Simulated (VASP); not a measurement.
# Y2C (R-3m) in VASP: a series of runs

The runs below take Y2C through electric field gradients, with PBEsol.

All numbers are computed with VASP 6.6.1; they aren't measurements. Logs are shortened: lines on timing, memory, paths and dates and some standing lists are left out, and cuts for length are marked.

## Step 1: The cell of the first run

It takes space group R-3m (No. 166, trigonal). The conventional cell has a = 3.625 Å, b = 3.625 Å, c = 18.323 Å, α = 90.00°, β = 90.00°, γ = 120.00°. Within 3.3 Å of Y (site symmetry 3m) lie 3 C at 2.51 Å. Within 3.3 Å of C (site symmetry -3m) lie 6 Y at 2.51 Å.

## Step 2: Electric field gradients, PBEsol (zz strain of +2 %)

Contents of INCAR:

```
PREC = Accurate ; ENCUT = 520
EDIFF = 1E-8 ; ISMEAR = -1
SIGMA = 0.05 ; LREAL = F
LASPH = T ; NELM = 60
ALGO = Normal ; ISIF = 2
LWAVE = F ; LCHARG = F
GGA = PS ; LEFG = T
NBANDS = 20
```

Contents of KPOINTS:

```
regular mesh
0
Gamma
  11 11 11
```

Contents of POSCAR:

```
Y2C
1.0
    1.8124192369      1.0464007343      6.1077600000
   -1.8124192369      1.0464007343      6.1077600000
    0.0000000000     -2.0928014686      6.1077600000
Y C
2 1
Direct
    0.2579300000      0.2579300000      0.2579300000
    0.7420700000      0.7420700000      0.7420700000
    0.0000000000      0.0000000000      0.0000000000
```

Potentials or basis: VASP PAW PBE potentials, release 64 (Y_sv, C).

The run is started by

```bash
$ cat potpaw_PBE.64/Y_sv/POTCAR potpaw_PBE.64/C/POTCAR > POTCAR
$ mpirun -np 1 vasp_std > vasp.out
```

OUTCAR:

```text
PREC = Accurate
   ENCUT = 520
   EDIFF = 1E-8
   ISMEAR = -1
   LREAL = F
   LASPH = T
   NELM = 60
   ISIF = 2
   GGA = PS

 ion  position               nearest neighbor table
   1  0.258  0.258  0.258-   3 2.51   3 2.51   3 2.51   2 3.47   2 3.47   2 3.47   2 3.95   2 3.95
                             2 3.95
   2  0.742  0.742  0.742-   3 2.51   3 2.51   3 2.51   1 3.47   1 3.47   1 3.47   1 3.95   1 3.95
                             1 3.95
   3  0.000  0.000  0.000-   2 2.51   1 2.51   2 2.51   2 2.51   1 2.51   1 2.51

  LATTYP: Found a trigonal (rhomboedric) cell.
 ALAT       =     6.4563573480
 COS(alpha) =     0.8423941977

  Lattice vectors:

 A1 = (   1.8124192369,   1.0464007343,   6.1077600000)
 A2 = (  -1.8124192369,   1.0464007343,   6.1077600000)
 A3 = (   0.0000000000,  -2.0928014686,   6.1077600000)

Analysis of symmetry for initial positions (statically):
=====================================================================
 Subroutine PRICEL returns:
 Original cell was already a primitive cell.

 Routine SETGRP: Setting up the symmetry group for a
 trigonal (rhombohedral) supercell.

 Subroutine GETGRP returns: Found 12 space group operations
 (whereof 12 operations were pure point group operations)
 out of a pool of 12 trial point group operations.

The static configuration has the point symmetry D_3d.

Analysis of symmetry for dynamics (positions and initial velocities):
=====================================================================
 Subroutine PRICEL returns:
 Original cell was already a primitive cell.

 Routine SETGRP: Setting up the symmetry group for a
 trigonal (rhombohedral) supercell.

 Subroutine GETGRP returns: Found 12 space group operations
 (whereof 12 operations were pure point group operations)
 out of a pool of 12 trial point group operations.

The dynamic configuration has the point symmetry D_3d.

 Subroutine INISYM returns: Found 12 space group operations
 (whereof 12 operations are pure point group operations),
 and found     1 'primitive' translations

----------------------------------------------------------------------------------------

                                     Primitive cell

  volume of cell :      69.5008

  direct lattice vectors                    reciprocal lattice vectors
     1.812419237  1.046400734  6.107760000     0.275874362  0.159276137  0.054575382
    -1.812419237  1.046400734  6.107760000    -0.275874362  0.159276137  0.054575382
     0.000000000 -2.092801469  6.107760000     0.000000000 -0.318552274  0.054575382

  length of vectors
     6.456357348  6.456357348  6.456357348     0.323193477  0.323193477  0.323193477

  position of ions in fractional coordinates (direct lattice)
     0.257930000  0.257930000  0.257930000
     0.742070000  0.742070000  0.742070000
     0.000000000  0.000000000  0.000000000

  ion indices of the primitive-cell ions
   primitive index   ion index
                 1           1
                 2           2
                 3           3

----------------------------------------------------------------------------------------

 KPOINTS: regular mesh

Automatic generation of k-mesh.
 Grid dimensions read from file:
 generate k-points for:   11   11   11

 Generating k-lattice:

  Cartesian coordinates                     Fractional coordinates (reciprocal lattice)
     0.025079487  0.014479649  0.004961398     0.090909091  0.000000000  0.000000000
    -0.025079487  0.014479649  0.004961398     0.000000000  0.090909091  0.000000000
     0.000000000 -0.028959298  0.004961398     0.000000000  0.000000000  0.090909091

  Length of vectors
     0.029381225  0.029381225  0.029381225

  Shift w.r.t. Gamma in fractional coordinates (k-lattice)
     0.000000000  0.000000000  0.000000000

 Subroutine IBZKPT returns following result:
 ===========================================

 Found    146 irreducible k-points:

 Following reciprocal coordinates:
            Coordinates               Weight
  0.000000  0.000000  0.000000      1.000000
  0.090909 -0.000000 -0.000000      6.000000
  0.181818 -0.000000 -0.000000      6.000000
  0.272727  0.000000 -0.000000      6.000000
  0.363636  0.000000  0.000000      6.000000
  0.454545  0.000000 -0.000000      6.000000
[... 16 lines left out ...]
 -0.272727  0.181818  0.000000     12.000000
 -0.181818  0.181818  0.000000      6.000000
 [... further k-points ...]
   k-points           NKPTS =    146   k-points in BZ     NKDIM =    146   number of bands    NBANDS=     20
   number of dos      NEDOS =    301   number of ions     NIONS =      3
   total plane-waves  NPLWV = 110592
   dimension x,y,z NGX =    48 NGY =   48 NGZ =   48
   dimension x,y,z NGXF=    96 NGYF=   96 NGZF=   96
   ions per type =               2   1
   NGX,Y,Z   is equivalent  to a cutoff of  12.36, 12.36, 12.36 a.u.
   NGXF,Y,Z  is equivalent  to a cutoff of  24.72, 24.72, 24.72 a.u.
 SYSTEM =  unknown system
   PREC   = accura    normal or accurate (medium, high low for compatibility)
   ISTART =      0    job   : 0-new  1-cont  2-samecut
   ICHARG =      2    charge: 1-file 2-atom 10-const
   ISPIN  =      1    spin polarized calculation?
   LNONCOLLINEAR =      F non collinear calculations
   LSORBIT =      F    spin-orbit coupling
   LASPH  =      T    aspherical Exc in radial PAW
   ENCUT  =  520.0 eV  38.22 Ry    6.18 a.u.  12.00 12.00 12.00*2*pi/ulx,y,z
   NELM   =     60;   NELMIN=  2; NELMDL= -5     # of ELM steps
   EDIFF  = 0.1E-07   stopping-criterion for ELM
   LREAL  =      F    real-space projection
   EDIFFG = 0.1E-06   stopping-criterion for IOM
   NSW    =      0    number of steps for IOM
   IBRION =     -1    ionic relax: 0-MD 1-quasi-New 2-CG
   NFREE  =      0    steps in history (QN), initial steepest desc. (CG)
   ISIF   =      2    stress and relaxation
   ISYM   =      2    0-nonsym 1-usesym 2-fastsym
   POTIM  = 0.5000    time-step for ionic-motion
   TEBEG  =    0.0;   TEEND  =   0.0 temperature during run
   PSTRESS=    0.0 pullay stress
   NELECT =      26.0000    total number of electrons
   NUPDOWN=      -1.0000    fix difference up-down
   EMIN   =  10.00;   EMAX   =-10.00  energy-range for DOS
   EFERMI =   0.00;   METHOD = LEGACY
   ISMEAR =    -1;   SIGMA  =   0.05  broadening in eV -4-tet -1-fermi 0-gaus
   EFERMI_NEDOS =   21; number of points for ismear=-14 and -15
   IALGO  =     38    algorithm
   IMIX   =      4    mixing-type and parameters
     AMIX     =   0.40;   BMIX     =  1.00
     AMIX_MAG =   1.60;   BMIX_MAG =  1.00
  volume/ion in A,a.u.               =      23.17       156.34
  Fermi-wavevector in a.u.,A,eV,Ry     =   1.179603  2.229127 18.932016  1.391464
  Thomas-Fermi vector in A             =   2.315911
   LORBIT       =      0    0 simple, 1 ext, 2 COOP (PROOUT), +10 PAW based schemes
   GGA     = PS    functional components
   LHFCALC =     F    Hartree Fock is set to
   AEXX    =    0.0000 exact exchange contribution
   IVDW    =     0    specifies the selected vdW correction
   LEPSILON=     F    determine dielectric tensor
   LRPA    =     F    only Hartree local field effects (RPA)
 non-spin polarized calculation
  energy-cutoff  :      520.00
  volume of cell :       69.50
 maximum number of plane-waves:      1895
   NGX = 25   NGY = 25   NGZ = 25

 number of electron      26.0000000 magnetization

 Free energy of the ion-electron system (eV)
  ---------------------------------------------------
  ext. energy  EPLUGINS =         0.00000000
  ---------------------------------------------------
  free energy    TOTEN  =       -24.21520923 eV

  energy without entropy =      -24.19111092  energy(sigma->0) =      -24.20316007

 E-fermi :   3.0794     XC(G=0):  -9.9072

 val. band max:        3.0779523176   @ k =  -0.1818   0.3636   0.1818
 cond. band min:       3.0808598326   @ k =  -0.3636  -0.4545   0.0909
 fundamental gap:      0.0029075150
 Fermi energy:         3.0793572574

 k-point     1 :       0.0000    0.0000    0.0000
  band No.  band energies     occupation
      1     -38.8884      2.00000
      2     -38.8259      2.00000
      3     -19.2256      2.00000
      4     -18.7335      2.00000
      5     -18.7335      2.00000
      6     -18.6710      2.00000
[... 12 lines left out ...]
     19       7.1641      0.00000
     20       7.7949      0.00000

 k-point     2 :       0.0909   -0.0000   -0.0000
  band No.  band energies     occupation
      1     -38.8839      2.00000
      2     -38.8239      2.00000
      3     -19.2114      2.00000
      4     -18.7731      2.00000
      5     -18.7434      2.00000
      6     -18.7065      2.00000
[... 12 lines left out ...]
     19       7.4367      0.00000
     20       8.0222      0.00000

 k-point     3 :       0.1818   -0.0000   -0.0000
  band No.  band energies     occupation
      1     -38.8718      2.00000
      2     -38.8187      2.00000
      3     -19.1740      2.00000
      4     -18.8728      2.00000
      5     -18.7963      2.00000
      6     -18.7695      2.00000
[... 12 lines left out ...]
     19       7.2331      0.00000
     20       8.0493      0.00000

 k-point     4 :       0.2727    0.0000   -0.0000
  band No.  band energies     occupation
      1     -38.8549      2.00000
      2     -38.8127      2.00000
      3     -19.1362      2.00000
      4     -18.9946      2.00000
      5     -18.8949      2.00000
      6     -18.8027      2.00000
[... 12 lines left out ...]
     19       7.4494      0.00000
     20       7.9987      0.00000

 k-point     5 :       0.3636    0.0000    0.0000
  band No.  band energies     occupation
      1     -38.8377      2.00000
      2     -38.8088      2.00000
      3     -19.1616      2.00000
      4     -19.0838      2.00000
      5     -18.9267      2.00000
      6     -18.8325      2.00000
[... 12 lines left out ...]
     19       7.9985      0.00000
     20       8.1503      0.00000
[... 353 lines left out ...]
      6     -18.8964      2.00000
[... 12 lines left out ...]
     19       8.0662      0.00000
     20       8.4310      0.00000

 k-point    22 :      -0.3636    0.1818   -0.0000
  band No.  band energies     occupation
      1     -38.8210      2.00000
      2     -38.8072      2.00000
      3     -19.1753      2.00000
      4     -19.1013      2.00000
      5     -18.9677      2.00000
      6     -18.8970      2.00000
[... 12 lines left out ...]
     19       8.1434      0.00000
     20       8.6698      0.00000

 k-point    23 :      -0.2727    0.1818    0.0000
  band No.  band energies     occupation
      1     -38.8324      2.00000
      2     -38.8064      2.00000
      3     -19.1465      2.00000
      4     -19.0668      2.00000
      5     -18.9766      2.00000
      6     -18.8569      2.00000
[... 12 lines left out ...]
     19       8.2108      0.00000
     20       8.9312      0.00000

 k-point    24 :      -0.1818    0.1818    0.0000
  band No.  band energies     occupation
      1     -38.8473      2.00000
      2     -38.8092      2.00000
      3     -19.1308      2.00000
      4     -19.0029      2.00000
      5     -18.9590      2.00000
      6     -18.8150      2.00000
[... 12 lines left out ...]
     19       7.7723      0.00000
     20       8.6466      0.00000

 [... further k-points ...]

------------------------ aborting loop because EDIFF is reached ----------------------------------------

  FORCE on cell =-STRESS in cart. coord.  units (eV):
  Direction    XX          YY          ZZ          XY          YZ          ZX
  --------------------------------------------------------------------------------------
  -------------------------------------------------------------------------------------
  Total       -1.8390792     -1.8390792     -2.1316009      0.0000000     -0.0000000      0.0000000
  in kB      -42.3956317    -42.3956317    -49.1390277      0.0000000     -0.0000000      0.0000000
  external PRESSURE =     -44.6434304 kB  Pullay stress =       0.0000000 kB

 VOLUME and BASIS-vectors are now :
 -----------------------------------------------------------------------------
  energy-cutoff  :      520.00
  volume of cell :       69.50
      direct lattice vectors                 reciprocal lattice vectors
     1.812419237  1.046400734  6.107760000     0.275874362  0.159276137  0.054575382
    -1.812419237  1.046400734  6.107760000    -0.275874362  0.159276137  0.054575382
     0.000000000 -2.092801469  6.107760000     0.000000000 -0.318552274  0.054575382

 POSITION                                       TOTAL-FORCE (eV/Angst)
 -----------------------------------------------------------------------------------
      0.00000      0.00000      4.72612         0.000000      0.000000      0.834142
      0.00000      0.00000     13.59716         0.000000     -0.000000     -0.834142
      0.00000      0.00000      0.00000         0.000000      0.000000      0.000000
 -----------------------------------------------------------------------------------
    total drift:                                0.000000      0.000000     -0.000000

  FREE ENERGIE OF THE ION-ELECTRON SYSTEM (eV)
  ---------------------------------------------------
  free  energy   TOTEN  =       -24.2152092258 eV

  energy  without entropy=      -24.1911109229  energy(sigma->0) =      -24.20316007

 Electric field gradients (V/A^2)
---------------------------------------------------------------------
 ion       V_xx      V_yy      V_zz      V_xy      V_xz      V_yz
---------------------------------------------------------------------
   1       7.975     7.975   -15.949    -0.000    -0.000    -0.000
   2       7.975     7.975   -15.949    -0.000    -0.000    -0.000
   3      -3.935    -3.935     7.870    -0.000    -0.000    -0.000
---------------------------------------------------------------------

 Electric field gradients after diagonalization (V/A^2)
 (convention: |V_zz| > |V_xx| > |V_yy|)
----------------------------------------------------------------------
 ion       V_xx      V_yy      V_zz     asymmetry (V_yy - V_xx)/ V_zz
----------------------------------------------------------------------
   1       7.975     7.975   -15.949       0.000
   2       7.975     7.975   -15.949       0.000
   3      -3.935    -3.935     7.870       0.000
----------------------------------------------------------------------

           NMR quadrupolar parameters

 Cq : quadrupolar parameter    Cq=e*Q*V_zz/h
 eta: asymmetry parameters     (V_yy - V_xx)/ V_zz
 Q  : nuclear electric quadrupole moment in mb (millibarn)
----------------------------------------------------------------------
 ion       Cq(MHz)       eta       Q (mb)
----------------------------------------------------------------------
   1      -0.039       0.000       1.000
   2      -0.039       0.000       1.000
   3       0.019       0.000       1.000
----------------------------------------------------------------------
```

Wall time 13 min (1 thread of Oxide Virtual Turin-like, shared host); peak memory 0.43 GiB.

Results:

- Free energy: -24.2152 eV
- Pressure: -4.5 GPa
- Largest force: 0.834 eV/Å
- Band gap on the k mesh: zero (bands 13 and 14 overlap by 0.30 eV)
- Largest electric field gradient by atom: Y -15.9; C +7.9 V/Å²

Forces on the atoms (eV/Å):
```
Y    0.000  0.000  0.834
Y    0.000  0.000 -0.834
C    0.000  0.000  0.000
```

Electric field gradients, principal values (V/Å²):
| atom | least | middle | greatest (by size) |
| --- | --- | --- | --- |
| 1 Y | 7.975 | 7.975 | -15.949 |
| 2 Y | 7.975 | 7.975 | -15.949 |
| 3 C | -3.935 | -3.935 | 7.870 |

Caveat: the cell differs from its parent crystal (zz strain of +2 %); the cell stands under tension; without QUAD_EFG the Cq values of the log hold for a quadrupole moment of 1 mb, not for the nuclei; the PAW data sets were made with another functional, which shifts forces and pressure a little.

(Part 1 of 2 ends here.)
